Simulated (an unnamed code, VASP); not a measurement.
# Cross-check of VMo (Cmmm) between VASP and the unnamed code

One calculation is typed for both programs; each brings its own data sets. How far apart do they land? The cell is taken from a series of runs on this material, whose earlier steps may have relaxed, scaled, displaced or heated it; both programs get it as it stands.

Program: the unnamed code. Level of theory: plane waves, with VASP 6.6.1 beside it; PBEsol. Results are calculated unless marked as measured.

**1. Starting point**

Symmetry: Cmmm, No. 65, orthorhombic system. Conventional cell: a = 3.075 Å, b = 4.448 Å, c = 4.229 Å, α = 90.00°, β = 90.00°, γ = 90.00°. V has 4 Mo at 2.61 Å and 4 V at 2.70 Å nearest. Nearest to Mo lie 4 V at 2.61 Å and 4 Mo at 2.70 Å. Farther neighbours are not listed.

**2. VASP: relaxation of cell and atoms, PBEsol**

The relaxed volume is the usual yardstick between codes: in a stiff, nearly cubic crystal its relative difference is about their pressure difference at one cell divided by the bulk modulus.

Lines of VASP's logs that name or quote its potential files are left out.

The input, INCAR:

```
PREC     = Accurate       # precision mode
ENCUT    = 600            # plane-wave cutoff, eV
EDIFF    = 1E-6           # SCF threshold, eV
ISMEAR   = -1             # smearing method
SIGMA    = 0.05           # smearing width, eV
LREAL    = F              # projectors in reciprocal space
LASPH    = T              # aspherical terms in the spheres
NELM     = 80             # most SCF steps
ALGO     = Normal         # electronic algorithm
ISIF     = 3              # what is computed and relaxed
LWAVE    = F              # write WAVECAR
LCHARG   = F              # write CHGCAR
GGA      = PS             # functional
IBRION   = 2              # ionic algorithm
NSW      = 80             # ionic steps
EDIFFG   = -0.01          # ionic threshold
```

The input, POSCAR:

```
VMo
1.0
    1.5372778000     -2.2240281000      0.0000000000
    1.5372778000      2.2240281000      0.0000000000
    0.0000000000      0.0000000000      4.2290126000
V Mo
1 1
Direct
    0.5000000000      0.5000000000      0.5000000000
    0.0000000000      0.0000000000      0.0000000000
```

The input, KPOINTS:

```
Automatic mesh
0
Gamma
  15 15 9
```

The projector-augmented-wave data sets are V_sv and Mo_sv (PBE family, release 64).

Run with:

```bash
$ mpirun -np 1 vasp_std > vasp.out
```

Numbers of over 12 decimals in the logs are rounded to 6 here.

The log of the run:

```text
[banner, memory and clock lines left out]
POSCAR found type information on POSCAR V Mo
 POSCAR found :  2 types and       2 ions
|                                                                             |
|                                                                             |
|     You enforced a specific xc type in the INCAR file but a different       |
|     [... a line on the potential file left out ...]
|     I HOPE YOU KNOW WHAT YOU ARE DOING!                                     |
|                                                                             |

 LDA part: xc-table for (Slater+PW92), standard interpolation
 POSCAR, INCAR and KPOINTS ok, starting setup
 FFT: planning ... GRIDC
 FFT: planning ... GRID_SOFT
 FFT: planning ... GRID
 WAVECAR not read
 entering main loop
N       E                     dE             d eps       ncg     rms          rms(c)
DAV:   1     0.324067501385E+03    0.32407E+03   -0.17252E+04 10912   0.190E+03
DAV:   2    -0.100624238411E+02   -0.33413E+03   -0.33066E+03 11108   0.555E+02
DAV:   3    -0.240592836999E+02   -0.13997E+02   -0.13546E+02 14970   0.107E+02
DAV:   4    -0.241998607239E+02   -0.14058E+00   -0.13950E+00 12322   0.114E+01
DAV:   5    -0.242012862755E+02   -0.14256E-02   -0.14245E-02 15296   0.124E+00    0.251E+01
DAV:   6    -0.245087197242E+02   -0.30743E+00   -0.49438E+01 14768   0.529E+01    0.166E+01
DAV:   7    -0.223954422967E+02    0.21133E+01   -0.51384E+01 15829   0.404E+01    0.855E+00
DAV:   8    -0.216271811320E+02    0.76826E+00   -0.45526E+00 15431   0.148E+01    0.186E+00
DAV:   9    -0.216120461794E+02    0.15135E-01   -0.13196E-01 13037   0.230E+00    0.106E+00
DAV:  10    -0.216065269422E+02    0.55192E-02   -0.23125E-02 13400   0.103E+00    0.386E-01
DAV:  11    -0.216051775551E+02    0.13494E-02   -0.11255E-02 14940   0.589E-01    0.349E-02
DAV:  12    -0.216051763917E+02    0.11634E-05   -0.16650E-04 13491   0.109E-01    0.129E-02
DAV:  13    -0.216051741449E+02    0.22468E-05   -0.76066E-06 12277   0.227E-02    0.467E-03
DAV:  14    -0.216051738858E+02    0.25908E-06   -0.10017E-06  7077   0.119E-02
   1 F= -.21605174E+02 E0= -.21598070E+02  d E =-.216052E+02
[... from here on, the cycles between the ionic steps are left out ...]
   2 F= -.21564925E+02 E0= -.21559396E+02  d E =0.402488E-01
   3 F= -.21617130E+02 E0= -.21610504E+02  d E =-.119558E-01
   4 F= -.21617131E+02 E0= -.21610515E+02  d E =-.119573E-01
   5 F= -.21617123E+02 E0= -.21610517E+02  d E =-.119489E-01
   6 F= -.21617234E+02 E0= -.21610596E+02  d E =-.110822E-03
   7 F= -.21617262E+02 E0= -.21610600E+02  d E =-.138918E-03
   8 F= -.21617260E+02 E0= -.21610592E+02  d E =-.137513E-03
   9 F= -.21617261E+02 E0= -.21610597E+02  d E =-.138639E-03
  10 F= -.21617218E+02 E0= -.21610489E+02  d E =0.434802E-04
       N       E                     dE             d eps       ncg     rms          rms(c)
DAV:   1    -0.216182399198E+02   -0.10214E-02   -0.25249E-02 11056   0.215E+00    0.362E-01
DAV:   2    -0.216176103572E+02    0.62956E-03   -0.73087E-03 14445   0.824E-01    0.160E-01
DAV:   3    -0.216175615784E+02    0.48779E-04   -0.86813E-03 14749   0.537E-01    0.162E-01
DAV:   4    -0.216172716081E+02    0.28997E-03   -0.21125E-03 15142   0.291E-01    0.458E-02
DAV:   5    -0.216172732341E+02   -0.16260E-05   -0.14163E-05 11451   0.436E-02    0.953E-03
DAV:   6    -0.216172735175E+02   -0.28334E-06   -0.20450E-06  9276   0.148E-02
  11 F= -.21617274E+02 E0= -.21610587E+02  d E =-.120464E-04
[... lines that VASP prints between these steps are left out, but for these:]
 ZBRENT: interpolating
 ZBRENT: interpolating
 ZBRENT: accuracy reached
 ZBRENT: extrapolating
 ZBRENT: bracketing found
 ZBRENT: interpolating
 reached required accuracy - stopping structural energy minimisation
```

OUTCAR, selected parts (step 2):

```text
 ion  position               nearest neighbor table
   1  0.500  0.500  0.500-   2 2.61   2 2.61   2 2.61   2 2.61   2 3.07   2 3.07   2 3.07   2 3.07

   2  0.000  0.000  0.000-   1 2.61   1 2.61   1 2.61   1 2.61   1 3.07   1 3.07   1 3.07   1 3.07

----------------------------------------------------------------------------------------

  volume of cell :      28.9176

  direct lattice vectors                    reciprocal lattice vectors
     1.537277800 -2.224028100  0.000000000     0.325250257 -0.224817303  0.000000000
     1.537277800  2.224028100  0.000000000     0.325250257  0.224817303  0.000000000
     0.000000000  0.000000000  4.229012600     0.000000000  0.000000000  0.236461816

 Following reciprocal coordinates:
            Coordinates               Weight
  0.000000  0.000000  0.000000      1.000000
  0.066667  0.000000  0.000000      4.000000
  0.133333  0.000000  0.000000      4.000000
  0.200000  0.000000  0.000000      4.000000
  0.266667  0.000000  0.000000      4.000000
  0.333333  0.000000  0.000000      4.000000
  0.400000  0.000000  0.000000      4.000000
  0.466667 -0.000000  0.000000      4.000000
  0.066667  0.066667  0.000000      2.000000
  0.133333  0.066667  0.000000      4.000000
  0.200000  0.066667  0.000000      4.000000
  0.266667  0.066667  0.000000      4.000000
  0.333333  0.066667  0.000000      4.000000
  0.400000  0.066667  0.000000      4.000000
  0.466667  0.066667  0.000000      4.000000
 -0.466667  0.066667  0.000000      4.000000
 -0.400000  0.066667  0.000000      4.000000
 -0.333333  0.066667  0.000000      4.000000
 -0.266667  0.066667  0.000000      4.000000
 -0.200000  0.066667  0.000000      4.000000
 -0.133333  0.066667  0.000000      4.000000
 -0.066667  0.066667  0.000000      2.000000
  0.133333  0.133333  0.000000      2.000000
  0.200000  0.133333  0.000000      4.000000
 [... further k-points ...]
[...]
3     -26.2749      2.00000
      4     -26.1613      2.00000
      5     -25.8979      2.00000
      6     -23.5289      2.00000
      7     -23.0608      2.00000
      8     -22.6523      2.00000
      9       7.3661      2.00000
     10       8.4965      2.00000
     11       9.2499      2.00000
     12       9.9963      2.00000
     13      10.7197      1.99999
     14      10.8403      1.99990
     15      12.3131      0.00000
     16      13.6648      0.00000
     17      13.9511      0.00000

 k-point    14 :       0.4000    0.0667    0.0000
  band No.  band energies     occupation
      1     -52.1314      2.00000
      2     -48.9146      2.00000
      3     -26.3425      2.00000
      4     -26.1387      2.00000
      5     -25.9025      2.00000
      6     -23.6983      2.00000
      7     -23.0544      2.00000
      8     -22.6578      2.00000
      9       7.5979      2.00000
     10       8.8274      2.00000
     11       8.8627      2.00000
     12      10.0346      2.00000
     13      10.4275      2.00000
     14      10.9627      1.99885
     15      12.5359      0.00000
     16      13.7991      0.00000
     17      13.8663      0.00000

 k-point    15 :       0.4667    0.0667    0.0000
  band No.  band energies     occupation
      1     -52.1261      2.00000
      2     -48.9026      2.00000
      3     -26.3767      2.00000
      4     -26.1309      2.00000
      5     -25.9027      2.00000
      6     -23.7813      2.00000
      7     -23.0468      2.00000
      8     -22.6527      2.00000
      9       7.6645      2.00000
     10       8.6581      2.00000
     11       9.1749      2.00000
     12       9.7846      2.00000
     13      10.2482      2.00000
     14      10.9303      1.99940
     15      12.8478      0.00000
     16      13.6588      0.00000
     17      13.9431      0.00000

 k-point    16 :      -0.4667    0.0667    0.0000
  band No.  band energies     occupation
      1     -52.1276      2.00000
      2     -48.9048      2.00000
      3     -26.3708      2.00000
      4     -26.1394      2.00000
      5     -25.8996      2.00000
      6     -23.7646      2.00000
      7     -23.0395      2.00000
      8     -22.6394      2.00000
      9       7.7081      2.00000
     10       8.6537      2.00000
     11       9.1557      2.00000
     12       9.5965      2.00000
     13      10.1961      2.00000
     14      10.6314      2.00000
     15      13.1614      0.00000
     16      13.6054      0.00000
     17      13.9633      0.00000

 [... further k-points ...]

------------------------ aborting loop because EDIFF is reached ----------------------------------------

  FORCE on cell =-STRESS in cart. coord.  units (eV):
  Direction    XX          YY          ZZ          XY          YZ          ZX
  --------------------------------------------------------------------------------------
  augment   107.27210   107.53912   107.68442    -0.00000    -0.00000     0.00000
  -------------------------------------------------------------------------------------
  Total        0.0100245     -0.0052171     -0.0066478      0.0000000      0.0000000      0.0000000
  in kB        0.5688449     -0.2960490     -0.3772313      0.0000000      0.0000000      0.0000000
  external PRESSURE =      -0.0348118 kB  Pullay stress =       0.0000000 kB

 VOLUME and BASIS-vectors are now :
 -----------------------------------------------------------------------------
  energy-cutoff  :      600.00
  volume of cell :       28.23
      direct lattice vectors                 reciprocal lattice vectors
     1.524180824 -2.200405328  0.000000000     0.328045067 -0.227230862  0.000000000
     1.524180824  2.200405328  0.000000000     0.328045067  0.227230862  0.000000000
     0.000000000  0.000000000  4.209304878     0.000000000  0.000000000  0.237568917

 POSITION                                       TOTAL-FORCE (eV/Angst)
 -----------------------------------------------------------------------------------
      1.52418      0.00000      2.10465         0.000000      0.000000      0.000000
      0.00000      0.00000      0.00000        -0.000000     -0.000000      0.000000
 -----------------------------------------------------------------------------------
    total drift:                                0.000000      0.000000     -0.000000

  FREE ENERGIE OF THE ION-ELECTRON SYSTEM (eV)
  ---------------------------------------------------
  free  energy   TOTEN  =       -21.6172735175 eV

  energy  without entropy=      -21.6039009689  energy(sigma->0) =      -21.61058724

 reached required accuracy - stopping structural energy minimisation

[... 8 further parts left out ...]
```

This run has no spin polarisation, so a moment on V, if there is one, isn't seen. Its electron count is odd, so without a moment it is a metal by construction.

(Part 1 of 2 ends here.)

[Lines on the potential files, build, host, timing and source positions are cut from VASP's logs without a mark.]

[Logs are printed without paths, hosts, clocks, repeated set-up lines and the standing remarks that a program may print on its own settings, such as how far it seeks lower states.]

[Hosts, paths, dates, database ids (printed as entryN), source tags and the programs' standing remarks are cut or masked in the printed files.]

[VASP runs that did not converge can be left out without a line of their own.]
